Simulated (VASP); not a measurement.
**Dysprosium: fixed spin moments**

Aim: the energy of Dysprosium as a function of its total moment. The start is a cell from a database of measured crystal structures.

Main program and level: VASP 6.6.1; PBE, spin-polarised from a ferromagnetic start; plane waves and PAW (Dy), in the first sound run; inputs show where later runs differ.

This is a report of a sequence of runs, with most program output left out.

**1. The structure**

It takes space group P6_3/mmc (No. 194, hexagonal). Conventional cell: a = 3.590 Å, b = 3.590 Å, c = 5.647 Å, α = 90.00°, β = 90.00°, γ = 120.00°. Nearest to Dy lie 12 Dy at 3.50 to 3.59 Å.

As a file:

```xyz
2
Lattice="3.5903 0.0000 0.0000 -1.7952 3.1093 0.0000 0.0000 0.0000 5.6475" Properties=species:S:1:pos:R:3 pbc="T T T"
Dy    1.7952    1.0364    4.2356
Dy    0.0000    2.0729    1.4119
```

**2. Free moment**

The unconstrained run shows the moment that this start leads to, and gives an energy to count from.

INCAR

```
SYSTEM = Dy
PREC = Accurate
ENCUT = 410
EDIFF = 1E-06
NELM = 150
ISMEAR = 1
SIGMA = 0.05
LREAL = .FALSE.
ALGO = Normal
GGA = PE
NBANDS = 31
ISPIN = 2
MAGMOM = 5 5
LASPH = .TRUE.
LMAXMIX = 6
AMIX = 0.2
BMIX = 1E-04
AMIX_MAG = 0.8
BMIX_MAG = 1E-04
LORBIT = 11
LWAVE = .FALSE.
LCHARG = .FALSE.
NEDOS = 1500
```

POSCAR

```
Dy
1.0
    3.5903000000      0.0000000000      0.0000000000
   -1.7951500000      3.1092910072      0.0000000000
    0.0000000000      0.0000000000      5.6475000000
Dy
2
Direct
    0.6666666667      0.3333333333      0.7500000000
    0.3333333333      0.6666666667      0.2500000000
```

KPOINTS

```
Automatic mesh
0
Gamma
8 8 5
0 0 0
```

The projector-augmented-wave data sets are Dy (PBE family, release 64).

Command:

```
mpirun -np 1 vasp_std
```

Run time: 71 s. Hardware: 1 MPI rank of Intel Xeon 6975P-C (Granite Rapids), shared host; peak memory 0.22 GiB.

The magnetic state follows from one typed start and may not be the lowest. The k-mesh is coarse for a metal. Without U or exact exchange the f electrons of Dy come out too delocalised, which can shrink the cell and pin f bands at the Fermi level.

Numbers from this step:

- electronic cycles: 27
- electrons: 40
- free energy (TOTEN): -15.66 eV
- energy at zero smearing: -15.66 eV
- Fermi energy: 2.781 eV
- moment of the cell, from the last line of the log: 9.574 μB
- labelled metallic, from the levels on this mesh: yes
- DOS at the Fermi level: 14.60 states/eV/cell

Spin moment in the PAW sphere by atom:

```csv
atom,spin moment in the PAW sphere (μB)
Dy1,4.62
Dy2,4.62
```

The density of states has structure finer than the step of the table below, so its rows give means over 0.5 eV, whole bins alone (the curve runs from -12.0 to 2.79 eV). Peaks (eV: height): total up -3.76: 38.9, -3.52: 39.9, -2.88: 18.1, -2.56: 15.8; total down -0.57: 12.3, 0.07: 18.4, 0.63: 23.9, 1.03: 14.8; Dy d up -0.01: 1.25, 1.35: 1.78, 1.75: 1.13, 2.07: 1.36; Dy d down 0.47: 0.645, 1.99: 1.30, 2.23: 0.948, 2.63: 1.58; Dy f up -3.76: 38.0, -3.52: 39.1, -2.88: 17.1, -2.56: 15.4.

Means over bins of 0.080 eV. Table of density of states by energy, zero at the Fermi level; means over each step; values in states/eV/cell:

```csv
energy (eV),total up,total down,Dy d up,Dy d down,Dy f up,Dy f down
-5.5,0,0,0,0,0,0
-5.0,0.0332,0.00500,4.7e-6,0,0,0
-4.5,0.106,0.0525,1.4e-4,0,7.5e-5,0
-4.0,4.52,0.0864,0.00399,1.4e-4,4.26,0
-3.5,15.9,0.232,0.0130,0.00212,15.6,0
-3.0,4.21,0.115,0.0177,0.00211,3.84,0
-2.5,4.49,0.426,0.0348,0.0171,4.08,7.2e-4
-2.0,0.815,0.428,0.126,0.0431,0.0157,0.00204
-1.5,0.777,0.937,0.145,0.159,0.0107,0.0149
-1.0,1.14,1.05,0.318,0.221,0.0143,0.0886
-0.5,1.08,7.49,0.341,0.338,0.0123,6.11
0.0,1.67,9.75,0.538,0.260,0.0262,8.77
0.5,1.19,9.28,0.400,0.484,0.0214,7.68
1.0,0.969,5.78,0.369,0.412,0.0145,4.48
1.5,2.07,0.972,0.842,0.314,0.0266,0.127
2.0,1.73,2.06,0.814,0.793,0.0165,0.132
2.5,1.43,1.77,0.743,0.779,0.0131,0.0793
```

The density of states is cut at 2.8 eV, since the bands computed begin to run out above.

**3. Fixed spin moment, fixed moment 0**

This step: PBE, spin-polarised, total moment fixed; plane waves and PAW (Dy) (VASP 6.6.1).

NUPDOWN fixes the difference of up and down electrons.

INCAR, as its differences from that of step 2:

```diff
@@ -12,3 +12,3 @@
 ISPIN = 2
-MAGMOM = 5 5
+MAGMOM = 0 0
 LASPH = .TRUE.
@@ -22,2 +22,2 @@
 LCHARG = .FALSE.
-NEDOS = 1500
+NUPDOWN = 0
```

POSCAR is that of step 2.

KPOINTS is that of step 2.

Command:

```
mpirun -np 1 vasp_std
```

Run time: 3.5 min. Hardware: 1 MPI rank; peak memory 0.23 GiB.

Numbers from this step:

```yaml
electronic_cycles: 79
free_energy_toten: -10.27 eV
energy_at_zero_smearing: -10.27 eV
```

Spin moment in the PAW sphere by atom:

```csv
atom,spin moment in the PAW sphere (μB)
Dy1,-0.391
Dy2,-0.391
```

Energy at zero smearing: -10.27308 eV.

The run ends at a pressure of 1.53 GPa.

**4. Fixed spin moment, fixed moment 2.05**

INCAR, as its differences from that of step 3:

```diff
@@ -12,3 +12,3 @@
 ISPIN = 2
-MAGMOM = 0 0
+MAGMOM = 1.02 1.02
 LASPH = .TRUE.
@@ -22,2 +22,2 @@
 LCHARG = .FALSE.
-NUPDOWN = 0
+NUPDOWN = 2.05
```

POSCAR is that of step 3.

KPOINTS is that of step 3.

Command:

```
mpirun -np 1 vasp_std
```

It took 95 s on 1 MPI rank; peak memory 0.22 GiB.

This step gave:

```
electronic cycles                                 : 38
free energy (TOTEN)                               : -11.13 eV
energy at zero smearing                           : -11.13 eV
moment of the cell, from the last line of the log : 2.05 μB
```

Spin moment in the PAW sphere by atom:

```csv
atom,spin moment in the PAW sphere (μB)
Dy1,2.08
Dy2,2.08
```

Energy at zero smearing: -11.12610 eV.

The run ends at a pressure of 3.79 GPa.

**5. Fixed spin moment, fixed moment 4.1**

INCAR, as its differences from that of step 4:

```diff
@@ -12,3 +12,3 @@
 ISPIN = 2
-MAGMOM = 1.02 1.02
+MAGMOM = 2.05 2.05
 LASPH = .TRUE.
@@ -22,2 +22,2 @@
 LCHARG = .FALSE.
-NUPDOWN = 2.05
+NUPDOWN = 4.1
```

POSCAR is that of step 4.

KPOINTS is that of step 4.

Command:

```
mpirun -np 1 vasp_std
```

Wall time 76 s (1 MPI rank); peak memory 0.22 GiB.

Spin moment in the PAW sphere by atom:

```csv
atom,spin moment in the PAW sphere (μB)
Dy1,3.04
Dy2,3.04
```

Energy at zero smearing: -12.82734 eV.

The run ends at a pressure of 5.30 GPa.

**6. Fixed spin moment, fixed moment 6.15**

INCAR, as its differences from that of step 5:

```diff
@@ -12,3 +12,3 @@
 ISPIN = 2
-MAGMOM = 2.05 2.05
+MAGMOM = 3.08 3.08
 LASPH = .TRUE.
@@ -22,2 +22,2 @@
 LCHARG = .FALSE.
-NUPDOWN = 4.1
+NUPDOWN = 6.15
```

POSCAR is that of step 5.

KPOINTS is that of step 5.

Command:

```
mpirun -np 1 vasp_std
```

It took 97 s on 1 MPI rank; peak memory 0.22 GiB.

Spin moment in the PAW sphere by atom:

```csv
atom,spin moment in the PAW sphere (μB)
Dy1,3.90
Dy2,3.90
```

Energy at zero smearing: -14.58033 eV.

The run ends at a pressure of 4.41 GPa.

**7. Fixed spin moment, fixed moment 8.21**

INCAR, as its differences from that of step 6:

```diff
@@ -12,3 +12,3 @@
 ISPIN = 2
-MAGMOM = 3.08 3.08
+MAGMOM = 4.11 4.11
 LASPH = .TRUE.
@@ -22,2 +22,2 @@
 LCHARG = .FALSE.
-NUPDOWN = 6.15
+NUPDOWN = 8.21
```

POSCAR is that of step 6.

KPOINTS is that of step 6.

Command:

```
mpirun -np 1 vasp_std
```

Elapsed: 62 s, on 1 MPI rank; peak memory 0.22 GiB.

Spin moment in the PAW sphere by atom:

```csv
atom,spin moment in the PAW sphere (μB)
Dy1,4.33
Dy2,4.33
```

Energy at zero smearing: -15.50304 eV.

The run ends at a pressure of 1.36 GPa.

**8. Fixed spin moment, fixed moment 10.26**

INCAR, as its differences from that of step 7:

```diff
@@ -12,3 +12,3 @@
 ISPIN = 2
-MAGMOM = 4.11 4.11
+MAGMOM = 5.13 5.13
 LASPH = .TRUE.
@@ -22,2 +22,2 @@
 LCHARG = .FALSE.
-NUPDOWN = 8.21
+NUPDOWN = 10.26
```

POSCAR is that of step 7.

KPOINTS is that of step 7.

Command:

```
mpirun -np 1 vasp_std
```

Wall time 51 s (1 MPI rank); peak memory 0.22 GiB.

Energy at zero smearing: -15.64816 eV.

The run ends at a pressure of 1.50 GPa.

**9. Fixed spin moment, fixed moment 12.31**

INCAR, as its differences from that of step 8:

```diff
@@ -12,3 +12,3 @@
 ISPIN = 2
-MAGMOM = 5.13 5.13
+MAGMOM = 6.16 6.16
 LASPH = .TRUE.
@@ -22,2 +22,2 @@
 LCHARG = .FALSE.
-NUPDOWN = 10.26
+NUPDOWN = 12.31
```

POSCAR is that of step 8.

KPOINTS is that of step 8.

Command:

```
mpirun -np 1 vasp_std
```

The job ended after 68 s (1 MPI rank; peak memory 0.22 GiB).

Spin moment in the PAW sphere by atom:

```csv
atom,spin moment in the PAW sphere (μB)
Dy1,5.23
Dy2,5.23
```

Energy at zero smearing: -15.01536 eV.

The run ends at a pressure of 3.23 GPa.

**10. Fixed spin moment, fixed moment 14.36**

INCAR, as its differences from that of step 9:

```diff
@@ -12,3 +12,3 @@
 ISPIN = 2
-MAGMOM = 6.16 6.16
+MAGMOM = 7.18 7.18
 LASPH = .TRUE.
@@ -22,2 +22,2 @@
 LCHARG = .FALSE.
-NUPDOWN = 12.31
+NUPDOWN = 14.36
```

POSCAR is that of step 9.

KPOINTS is that of step 9.

Command:

```
mpirun -np 1 vasp_std
```

The job ended after 3.2 min (1 MPI rank; peak memory 0.22 GiB).

EDIFF was met while the residual of the charge density, rms(c), still stood at 0.06, so the density had not settled and the numbers of this run are doubtful.

Energy at zero smearing: -13.49612 eV.

**11. Summary**

This step: fixed spin moments, PBE; plane waves and PAW (VASP 6.6.1).

Derived from the runs above.

This step gave:

```yaml
free_moment: 9.574 μB
magnetic_energy: 2696 meV/magnetic atom
```

Energy above the free run against moment of the cell:

```csv
moment of the cell (μB),energy above the free run (meV/magnetic atom)
0.00,2696
2.05,2269
4.10,1419
6.15,542
8.21,80.7
10.26,8.12
12.31,325
14.36,1084
```

**12. Summary of results**

```yaml
free_moment: 9.57 μB
```

In words: The 4f electrons of Dy run in the valence without U or exact exchange, which tends to pin them at the Fermi level with wrong fillings; moments, orders and energies that hang on them are not reliable. In 1 of the runs the charge density had not settled when EDIFF was met, so its numbers are doubtful. Left free, the cell holds 9.57 μB. Forcing 14.36 μB costs 1084 meV for each atom counted as magnetic, from the free run. The run held at no total moment keeps moments in the spheres of its atoms, balanced elsewhere in the cell, so its energy is that of a compensated state and not of one without magnetism. The free state lies below the one held at no total moment, by the amount in the table.

[Lines on the potential files, build, host, timing and source positions are cut from VASP's logs without a mark.]

[Logs are printed without paths, hosts, clocks, repeated set-up lines and the standing remarks that a program may print on its own settings, such as how far it seeks lower states.]

[Hosts, paths, dates, database ids (printed as entryN), source tags and the programs' standing remarks are cut or masked in the printed files.]

[In band tables of VASP the shares of atoms and orbitals are scaled to a sum of 1 inside the atoms' spheres.]

[Runs that stopped without an error message from VASP are left out.]
